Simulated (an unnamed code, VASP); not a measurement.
# Cross-check of SrHBrO between VASP and the unnamed code, part 2 of 2

One calculation is typed for both programs; each brings its own data sets and cutoff. How far apart do they land?  The cell is taken from a series of runs on this material, whose earlier steps may have relaxed or scaled it; both programs get it as it stands.

VASP 6.6.1 and the unnamed code.

So far: Set-up; the unnamed code: single point, PBE with D3(BJ); VASP: single point, PBE with D3(BJ).

**3. VASP: single point, PBE with D3(BJ) (continued)**

Level of this step: PBE with D3(BJ); plane waves and PAW (Br_GW, Sr_sv_GW, H_GW, O_GW) (VASP).

Numbers of over 12 decimals in the logs are rounded to 6 here.

Parts of OUTCAR (step 3):

```text
ion  position               nearest neighbor table
   1  0.452  0.452  0.618-
   2  0.354  0.354  0.382-
   3  0.155  0.155  0.579-   8 2.45   7 2.49   7 2.49
   4  0.652  0.652  0.421-   7 2.45   8 2.49   8 2.49
   5  0.821  0.821  0.543-   7 0.98
   6  0.985  0.985  0.457-   8 0.98
   7  0.734  0.734  0.536-   5 0.98   4 2.45   3 2.49   3 2.49
   8  0.073  0.073  0.464-   6 0.98   3 2.45   4 2.49   4 2.49

  LATTYP: Found a base centered orthorhombic cell.
 ALAT       =     4.3385780002
 B/A-ratio  =     2.5543295522
 C/A-ratio  =     4.5292058930

 Subroutine GETGRP returns: Found  4 space group operations
 (whereof  2 operations were pure point group operations)

The static configuration has the point symmetry C_1h.
 The point group associated with its full space group is C_2h.

 Found     13 irreducible k-points:

   k-points           NKPTS =     13   k-points in BZ     NKDIM =     13   number of bands    NBANDS=     32

   dimension x,y,z NGX =    50 NGY =   50 NGZ =  168
   dimension x,y,z NGXF=   100 NGYF=  100 NGZF=  336

   ENCUT  =  670.0 eV  49.24 Ry    7.02 a.u.  12.56 12.56 41.47*2*pi/ulx,y,z

   NELECT =      48.0000    total number of electrons

 k-points in reciprocal lattice and weights: Automatic mesh
   0.00000000  0.00000000  0.00000000       0.028
   0.16666667  0.00000000  0.00000000       0.111
   0.33333333  0.00000000  0.00000000       0.111
   0.50000000  0.00000000  0.00000000       0.056
   0.16666667  0.16666667  0.00000000       0.056
   0.33333333  0.16666667  0.00000000       0.111
   0.50000000  0.16666667  0.00000000       0.111
  -0.33333333  0.16666667  0.00000000       0.111
  -0.16666667  0.16666667  0.00000000       0.056
   0.33333333  0.33333333  0.00000000       0.056
   0.50000000  0.33333333  0.00000000       0.111
  -0.33333333  0.33333333  0.00000000       0.056
   0.50000000  0.50000000  0.00000000       0.028

 dipolmoment           0.000000      0.000000      0.000000 electrons x Angstroem

 average (electrostatic) potential at core
       1 -67.1479       2 -67.1479       3 -63.1342       4 -63.1342       5 -39.3660
       6 -39.3660       7 -77.1641       8 -77.1641

 E-fermi :  -3.6414

 k-point     1 :       0.0000    0.0000    0.0000
  band No.  band energies     occupation
    ...
     20      -4.6437      2.00000
     21      -4.5242      2.00000
     22      -4.2227      2.00000
     23      -4.0974      2.00000
     24      -3.9120      2.00000
     25       0.1901      0.00000
     26       0.9327      0.00000
     27       2.0623      0.00000
     28       2.3828      0.00000
     29       2.4862      0.00000
    ...

 k-point     2 :       0.1667    0.0000    0.0000
  band No.  band energies     occupation
    ...
     20      -4.6004      2.00000
     21      -4.4672      2.00000
     22      -4.3335      2.00000
     23      -4.1756      2.00000
     24      -4.1524      2.00000
     25       0.6452      0.00000
     26       1.2184      0.00000
     27       2.2252      0.00000
     28       2.4879      0.00000
     29       2.6176      0.00000
    ...

 k-point     3 :       0.3333    0.0000    0.0000
  band No.  band energies     occupation
    ...
     20      -4.6663      2.00000
     21      -4.5923      2.00000
     22      -4.4724      2.00000
     23      -4.1797      2.00000
     24      -4.1720      2.00000
     25       1.4670      0.00000
     26       1.7450      0.00000
     27       2.3664      0.00000
     28       2.4170      0.00000
     29       2.4686      0.00000
    ...

 Edisp (eV)   -0.86491

  energy-cutoff  :      670.00
  volume of cell :      472.40
      direct lattice vectors                 reciprocal lattice vectors
     5.950577388  0.000000000  0.000000000     0.168050919 -0.181733406  0.000000000
     4.368944394  4.040011898  0.000000000     0.000000000  0.247524024  0.000000000
     0.000000000  0.000000000 19.650313046     0.000000000  0.000000000  0.050889775

 POSITION                                       TOTAL-FORCE (eV/Angst)
 -----------------------------------------------------------------------------------
      4.66929      1.82799     12.15161        -0.018263     -0.007150     -0.003514
      3.64989      1.42890      7.49871         0.018263      0.007150      0.003514
      1.59526      0.62453     11.38548        -0.003117     -0.001220     -0.042392
      6.72391      2.63236      8.26483         0.003117      0.001220      0.042392
      8.47131      3.31645     10.67274        -0.119746     -0.046880      0.006974
     10.16739      3.98045      8.97758         0.119746      0.046880     -0.006974
      7.57054      2.96381     10.54019         0.065744      0.025738      0.020237
      0.74864      0.29309      9.11012        -0.065744     -0.025738     -0.020237
 -----------------------------------------------------------------------------------
    total drift:                               -0.000011     -0.000004      0.000012

  FREE ENERGIE OF THE ION-ELECTRON SYSTEM (eV)
  ---------------------------------------------------
  free  energy   TOTEN  =       -49.1713738528 eV

  energy  without entropy=      -49.1713738528  energy(sigma->0) =      -49.17137385

 vacuum level on the upper side and lower side of the slab         2.289         2.289

 total charge
# of ion       s       p       d       f       tot
--------------------------------------------------
    1        1.590   3.246   0.002   0.000   4.838
    2        1.590   3.246   0.002   0.000   4.838
    3        2.240   5.916   0.287   0.029   8.472
    4        2.240   5.916   0.287   0.029   8.472
    5        0.621   0.115   0.004   0.000   0.739
    6        0.621   0.115   0.004   0.000   0.739
    7        1.522   3.512   0.000   0.000   5.033
    8        1.522   3.512   0.000   0.000   5.033
--------------------------------------------------
tot         11.945  25.576   0.585   0.058  38.164

[... 3 further parts left out ...]
```

The gap is read on the k-mesh alone, so it is an upper bound where the band edges lie off the mesh.

**4. Side by side**

Known differences besides the PAW data sets themselves: the cutoff is 420 eV in the unnamed code and 670 eV in VASP; VASP leaves aspherical gradient terms in its spheres out (LASPH is not set), the unnamed code keeps them. Total energies have different zeros and are not compared.

Compared:

```tsv
quantity	unnamed code	VASP	difference
gap on the k mesh (eV)	4.109	4.102	+0.007
```

Forces (eV/Å; atoms numbered as in POSCAR):

```tsv
atom	unnamed code x, y, z	VASP x, y, z
Br1	-0.014, -0.006, -0.003	-0.018, -0.007, -0.004
Br2	0.014, 0.006, 0.003	0.018, 0.007, 0.004
Sr3	-0.002, -0.001, -0.042	-0.003, -0.001, -0.042
Sr4	0.002, 0.001, 0.042	0.003, 0.001, 0.042
H5	-0.151, -0.059, 0.000	-0.120, -0.047, 0.007
H6	0.150, 0.059, 0.000	0.120, 0.047, -0.007
O7	0.085, 0.033, 0.025	0.066, 0.026, 0.020
O8	-0.085, -0.033, -0.025	-0.066, -0.026, -0.020
```

The forces differ by 12 meV/Å r.m.s., which is 25.7 % of the r.m.s. force of 0.04 eV/Å (both taken over all components).

**5. What moves the difference**

How far does this hang on the set-up? Further runs change one program's set-up at a time, as the table lists.

```tsv
run	r.m.s. force difference (meV/Å)
as above	12
VASP with the data sets Br, Sr_sv, H_h and O_h and a cutoff of 1230 eV	20
```

**6. Outcome**

- r.m.s. force difference (single point, PBE with D3(BJ)): 12 meV/Å

What this shows: The r.m.s. force difference is 12 meV/Å (single point, PBE with D3(BJ)), at about the 12 meV/Å picked in this series as the mark of a large difference. For single point, PBE with D3(BJ): no further run halves the r.m.s. force difference. Differences of this kind measure data sets and numerical settings, not the functional's error against experiment.

[Lines on the potential files, build, host, timing and source positions are cut from VASP's logs without a mark.]

[Logs are printed without paths, hosts, clocks, repeated set-up lines and the standing remarks that a program may print on its own settings, such as how far it seeks lower states.]

[Hosts, paths, dates, database ids (printed as entryN), source tags and the programs' standing remarks are cut or masked in the printed files.]
